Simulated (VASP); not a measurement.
# Sr3Sc2Fe2As2O5 with r2SCAN: from relaxation to properties

Aim: relax Sr3Sc2Fe2As2O5 with r2SCAN, compute its properties on that cell and hold them against experiment. The steps: relaxing cell and atoms (r2SCAN), second relaxation, density, ELF and potential (r2SCAN), bands along the symmetry lines (r2SCAN), density of states (r2SCAN) and field gradients at the nuclei (r2SCAN). The start is a computed cell from the Materials Project.

Method: r2SCAN, spin-polarised from a ferromagnetic start; plane waves and PAW (Sr_sv, Sc_sv, Fe, As, O), in VASP 6.6.1.

**Measured values to reproduce.**

For Sr3Sc2O5Fe2As2, tetragonal layered Sr3Sc2O5Cu2S2 type (polycrystalline, solid state reaction), “(Sr3Sc2O5)Fe2As2 as a possible parent compound for FeAs-based superconductors” (2008, arxiv:0811.2205) gives, by powder XRD, Rietveld: lattice constant a 4.069 Å; lattice constant c 26.876 Å.

## Step 1: The starting structure

Before any relaxation, the start is as follows. The structure is tetragonal, space group I4/mmm (No. 139). Conventional cell: a = 4.149 Å, b = 4.149 Å, c = 27.981 Å, α = 90.00°, β = 90.00°, γ = 90.00°. Sr has 12 O at 2.93 to 3.05 Å nearest. Sr has 4 O at 2.57 Å and 4 As at 3.36 Å nearest. Sc has 5 O at 1.98 to 2.09 Å and 1 As at 3.41 Å and 4 Sr at 3.42 Å nearest. Fe has 4 As at 2.62 Å and 4 Fe at 2.93 Å nearest. Nearest to As lie 4 Fe at 2.62 Å and 4 Sr at 3.36 Å and 1 Sc at 3.41 Å. Nearest to O lie 2 Sc at 2.09 Å and 4 Sr at 2.57 to 3.05 Å. Farther neighbours and most contacts between anions are not listed.

## Step 2: Relaxing cell and atoms (r2SCAN)

Properties are meant for the cell that this level of theory prefers, so cell and atoms are relaxed first (ISIF = 3) until forces and stress are small; EDIFFG sets the threshold. r2SCAN adds the kinetic-energy density, costs more than a GGA and is run with LASPH.

INCAR reads:

```
SYSTEM = Sr3Sc2Fe2As2O5
PREC = Accurate
ENCUT = 520
EDIFF = 1E-06
NELM = 100
ISMEAR = 0
SIGMA = 0.05
LREAL = .FALSE.
ALGO = Normal
METAGGA = R2SCAN
LASPH = .TRUE.
NBANDS = 79
ISPIN = 2
MAGMOM = 0 0 0 0 0 3 3 0 0 0 0 0 0 0
LMAXMIX = 4
LORBIT = 11
LWAVE = .FALSE.
LCHARG = .FALSE.
KPAR = 8
IBRION = 2
NSW = 60
ISIF = 3
EDIFFG = -0.01
```

POSCAR reads:

```
Sr3Sc2Fe2As2O5
1.0
    0.0000000000     -4.1492620000      0.0000000000
   -4.1492620000      0.0000000000      0.0000000000
    2.0746310000     -2.0746310000    -13.9903220000
Sr Sc Fe As O
3 2 2 2 5
Direct
    0.5000000000      0.5000000000      0.0000000000
    0.6337855000      0.3662145000      0.7324290000
    0.3662145000      0.6337855000      0.2675710000
    0.9292230000      0.0707770000      0.1415540000
    0.0707770000      0.9292230000      0.8584460000
    0.7500000000      0.7500000000      0.5000000000
    0.2500000000      0.2500000000      0.5000000000
    0.8074005000      0.1925995000      0.3851990000
    0.1925995000      0.8074005000      0.6148010000
    0.9202435000      0.5797565000      0.1595130000
    0.4202435000      0.0797565000      0.1595130000
    0.0797565000      0.4202435000      0.8404870000
    0.5797565000      0.9202435000      0.8404870000
    0.0000000000      0.0000000000      0.0000000000
```

KPOINTS reads:

```
Automatic mesh
0
Gamma
7 7 7
0 0 0
```

PAW data sets: Sr_sv, Sc_sv, Fe, As and O (PBE family, release 64).

The run is started by

```sh
$ mpirun -np 8 vasp_std
```

The program printed:

```text
[banner, memory and clock lines left out]
running    8 mpi-ranks, on    1 nodes
 distrk:  each k-point on    1 cores,    8 groups
 distr:  one band on    1 cores,    1 groups

 POSCAR found type information on POSCAR SrScFeAsO
 POSCAR found :  5 types and      14 ions
|                                                                             |
|           W    W    AA    RRRRR   N    N  II  N    N   GGGG   !!!           |
|           W    W   A  A   R    R  NN   N  II  NN   N  G    G  !!!           |
|           W    W  A    A  R    R  N N  N  II  N N  N  G       !!!           |
|           W WW W  AAAAAA  RRRRR   N  N N  II  N  N N  G  GGG   !            |
|           WW  WW  A    A  R   R   N   NN  II  N   NN  G    G                |
|           W    W  A    A  R    R  N    N  II  N    N   GGGG   !!!           |
|                                                                             |
|     For optimal performance we recommend to set                             |
|       NCORE = 2 up to number-of-cores-per-socket                            |
|     NCORE specifies how many cores store one orbital (NPAR=cpu/NCORE).      |
|     This setting can greatly improve the performance of VASP for DFT.       |
|     The default, NCORE=1 might be grossly inefficient on modern             |
|     multi-core architectures or massively parallel machines. Do your        |
|     Unfortunately you need to use the default for GW and RPA                |
|     calculations (for HF NCORE is supported but not extensively tested      |
|     yet).                                                                   |
|                                                                             |

|                                                                             |
|               ----> ADVICE to this user running VASP <----                  |
|                                                                             |
|     You enforced a specific xc type in the INCAR file but a different       |
|     [... a line on the potential file left out ...]
|     I HOPE YOU KNOW WHAT YOU ARE DOING!                                     |
|                                                                             |

 LDA part: xc-table for (None), standard interpolation
 POSCAR, INCAR and KPOINTS ok, starting setup
 FFT: planning ... GRIDC
 FFT: planning ... GRID_SOFT
 FFT: planning ... GRID
 WAVECAR not read
 entering main loop
       N       E                     dE             d eps       ncg     rms          rms(c)
DAV:   1     0.139180285340E+04    0.13918E+04   -0.46988E+04 12640   0.141E+03
DAV:   2     0.261494761143E+02   -0.13657E+04   -0.12892E+04 12648   0.455E+02
DAV:   3    -0.211942501932E+03   -0.23809E+03   -0.22752E+03 17944   0.184E+02
DAV:   4    -0.239536197679E+03   -0.27594E+02   -0.26884E+02 21760   0.703E+01
DAV:   5    -0.241683720209E+03   -0.21475E+01   -0.20593E+01 23896   0.160E+01    0.460E+01
DAV:   6    -0.236248278641E+03    0.54354E+01   -0.27200E+02 20544   0.937E+01    0.105E+02
DAV:   7    -0.188775844525E+03    0.47472E+02   -0.12509E+02 19160   0.626E+01    0.197E+01
DAV:   8    -0.190402689173E+03   -0.16268E+01   -0.16576E+01 20952   0.198E+01    0.143E+01
DAV:   9    -0.190135588267E+03    0.26710E+00   -0.16841E+00 18820   0.824E+00    0.715E+00
DAV:  10    -0.190056176494E+03    0.79412E-01   -0.10135E+00 19752   0.797E+00    0.282E+00
DAV:  11    -0.190133976765E+03   -0.77800E-01   -0.33803E-01 17939   0.328E+00    0.141E+00
DAV:  12    -0.190151172396E+03   -0.17196E-01   -0.56978E-02 20232   0.116E+00    0.613E-01
DAV:  13    -0.190157274669E+03   -0.61023E-02   -0.95749E-03 20662   0.602E-01    0.510E-01
DAV:  14    -0.190158195737E+03   -0.92107E-03   -0.28892E-03 20560   0.401E-01    0.261E-01
DAV:  15    -0.190158995302E+03   -0.79957E-03   -0.70370E-04 20891   0.157E-01    0.183E-01
DAV:  16    -0.190159256337E+03   -0.26104E-03   -0.31846E-04 21208   0.133E-01    0.118E-01
DAV:  17    -0.190159337742E+03   -0.81405E-04   -0.22093E-04 20681   0.793E-02    0.694E-02
DAV:  18    -0.190159338203E+03   -0.46122E-06   -0.65941E-05 21352   0.508E-02    0.424E-02
DAV:  19    -0.190159333038E+03    0.51651E-05   -0.19055E-05 20232   0.309E-02    0.259E-02
DAV:  20    -0.190159329322E+03    0.37165E-05   -0.11057E-05 19392   0.198E-02    0.155E-02
DAV:  21    -0.190159327576E+03    0.17456E-05   -0.16788E-06 13184   0.125E-02    0.949E-03
DAV:  22    -0.190159326759E+03    0.81768E-06   -0.25264E-06 14424   0.115E-02
   1 F= -.19015933E+03 E0= -.19015793E+03  d E =-.190159E+03  mag=     7.4222
 curvature:   0.00 expect dE= 0.000E+00 dE for cont linesearch  0.000E+00
 trial: gam= 0.00000 g(F)=  0.108E+00 g(S)=  0.468E+00 ort = 0.000E+00 (trialstep = 0.100E+01)
 search vector abs. value=  0.576E+00
 bond charge predicted
       N       E                     dE             d eps       ncg     rms          rms(c)
DAV:   1    -0.193466652932E+03   -0.33073E+01   -0.86515E+01 15276   0.545E+01    0.180E+01
DAV:   2    -0.191522405957E+03    0.19442E+01   -0.11513E+01 17454   0.282E+01    0.141E+01
DAV:   3    -0.190620164135E+03    0.90224E+00   -0.51269E+00 17242   0.226E+01    0.833E+00
DAV:   4    -0.190338345845E+03    0.28182E+00   -0.11624E+00 18929   0.855E+00    0.213E+00
DAV:   5    -0.190320840714E+03    0.17505E-01   -0.17741E-01 21672   0.327E+00    0.142E+00
DAV:   6    -0.190326131982E+03   -0.52913E-02   -0.57911E-02 21461   0.111E+00    0.922E-01
DAV:   7    -0.190326728513E+03   -0.59653E-03   -0.21031E-02 20456   0.127E+00    0.733E-01
DAV:   8    -0.190327163559E+03   -0.43505E-03   -0.12678E-02 21137   0.848E-01    0.232E-01
DAV:   9    -0.190327576176E+03   -0.41262E-03   -0.25166E-03 23136   0.221E-01    0.135E-01
DAV:  10    -0.190327678217E+03   -0.10204E-03   -0.31152E-04 21465   0.121E-01    0.979E-02
DAV:  11    -0.190327714740E+03   -0.36523E-04   -0.94716E-05 20272   0.566E-02    0.471E-02
DAV:  12    -0.190327715902E+03   -0.11621E-05   -0.38478E-05 20096   0.524E-02    0.133E-02
DAV:  13    -0.190327716276E+03   -0.37398E-06   -0.10537E-05 16416   0.141E-02    0.828E-03
DAV:  14    -0.190327715566E+03    0.71063E-06   -0.14687E-06 10304   0.703E-03
   2 F= -.19032772E+03 E0= -.19032488E+03  d E =-.168389E+00  mag=     7.1038
[... from here on, the cycles between the ionic steps are left out ...]
   3 F= -.19036710E+03 E0= -.19036567E+03  d E =-.207776E+00  mag=     7.2414
   4 F= -.19041187E+03 E0= -.19040997E+03  d E =-.447701E-01  mag=     7.2093
   5 F= -.19042630E+03 E0= -.19042391E+03  d E =-.591975E-01  mag=     7.1612
   6 F= -.19044090E+03 E0= -.19043830E+03  d E =-.145968E-01  mag=     7.1473
   7 F= -.19044119E+03 E0= -.19043862E+03  d E =-.148892E-01  mag=     7.1484
   8 F= -.19044753E+03 E0= -.19044494E+03  d E =-.633587E-02  mag=     7.1387
   9 F= -.19045588E+03 E0= -.19045318E+03  d E =-.146861E-01  mag=     7.1077
  10 F= -.19045736E+03 E0= -.19045476E+03  d E =-.148720E-02  mag=     7.1149
  11 F= -.19045748E+03 E0= -.19045491E+03  d E =-.160565E-02  mag=     7.1174
  12 F= -.19045816E+03 E0= -.19045558E+03  d E =-.682617E-03  mag=     7.1094
  13 F= -.19045817E+03 E0= -.19045558E+03  d E =-.684297E-03  mag=     7.1087
  14 F= -.19045817E+03 E0= -.19045558E+03  d E =-.684623E-03  mag=     7.1084
  15 F= -.19045816E+03 E0= -.19045557E+03  d E =-.681628E-03  mag=     7.1081
 curvature:  -2.83 expect dE=-0.957E-04 dE for cont linesearch -0.898E-06
 ZBRENT: accuracy reached
 trial: gam= 0.01567 g(F)=  0.334E-04 g(S)=  0.433E-06 ort = 0.327E-04 (trialstep = 0.895E+00)
 search vector abs. value=  0.357E-04
 bond charge predicted
       N       E                     dE             d eps       ncg     rms          rms(c)
DAV:   1    -0.190458142556E+03    0.21255E-04   -0.31284E-03 14063   0.462E-01    0.283E-02
DAV:   2    -0.190458184577E+03   -0.42020E-04   -0.43957E-04 14688   0.831E-02    0.187E-02
DAV:   3    -0.190458185785E+03   -0.12082E-05   -0.17501E-05 17793   0.339E-02    0.148E-02
DAV:   4    -0.190458185521E+03    0.26427E-06   -0.27909E-06 14530   0.138E-02
  16 F= -.19045819E+03 E0= -.19045559E+03  d E =-.223433E-04  mag=     7.1072
 trial-energy change:   -0.000022  1 .order   -0.000020   -0.000031   -0.000009
 step:   1.2658(harm=  1.2658)  dis= 0.00082  next Energy=  -190.458185 (dE=-0.217E-04)
 reached required accuracy - stopping structural energy minimisation
```

The job ended after 72 min (8 MPI ranks of Intel Xeon 6975P-C (Granite Rapids), shared host; peak memory 10 GiB).

The logs omit lines about the potential files and the build; timing stands in the text.

(Continued in part 2 of 8.)

[Lines on the potential files, build, host, timing and source positions are cut from VASP's logs without a mark.]

[Logs are printed without paths, hosts, clocks, repeated set-up lines and the standing remarks that a program may print on its own settings, such as how far it seeks lower states.]

[Hosts, paths, dates, database ids (printed as entryN), source tags and the programs' standing remarks are cut or masked in the printed files.]

[A measured line is paired with the nearest computed mode of its activity, which favours agreement.]

[In band tables of VASP the shares of atoms and orbitals are scaled to a sum of 1 inside the atoms' spheres.]
